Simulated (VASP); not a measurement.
**TiTeSe: equation of state with PBE**

Crystal: TiTeSe.

```
CELL_PARAMETERS angstrom
3.68513 0.00000 0.00000
-1.84256 3.19141 0.00000
0.00000 0.00000 6.63475
ATOMIC_POSITIONS crystal
Te 0.66667 0.33333 0.25167
Se 0.33333 0.66667 0.76962
Ti 0.00000 0.00000 0.97872
```

The cell comes from a database or a generator and needn't be the stable form of this composition.

```
Program             : VASP 6.6.1
Task                : equation of state
Functional          : PBE
Potentials or basis : VASP PAW PBE potentials, release 64 (Te, Se, Ti_sv)
Cutoff              : 520 eV
k mesh              : 8 × 8 × 4
Occupations         : fermi-dirac, width 0.05 eV
Spin                : no spin polarisation
```

```json
{
 "Equilibrium volume": "26.20 Å³/atom",
 "Bulk modulus at fixed shape and positions": "65 GPa",
 "Pressure derivative of the bulk modulus": "4.1"
}
```

Energy against volume, from the lowest point:
| volume (Å³/atom) | energy (meV/atom) |
| --- | --- |
| 24.449 | 26.38 |
| 24.970 | 12.41 |
| 25.490 | 3.79 |
| 26.010 | 0.00 |
| 26.530 | 0.58 |
| 27.050 | 5.09 |
| 27.571 | 13.17 |

All runs of the series together: 6.2 min on 1 thread of Intel(R) Xeon(R) Platinum 8488C (Sapphire Rapids), on a shared host.

Caveat: the cell was scaled at fixed shape and fractional positions, which overstates the stiffness of a crystal with free parameters, most of all of layers and chains; this functional lacks dispersion, which binds the layers, so the pressure and a relaxed spacing across them are unreliable. The run has no spin-orbit coupling, so splittings on Te are missing.
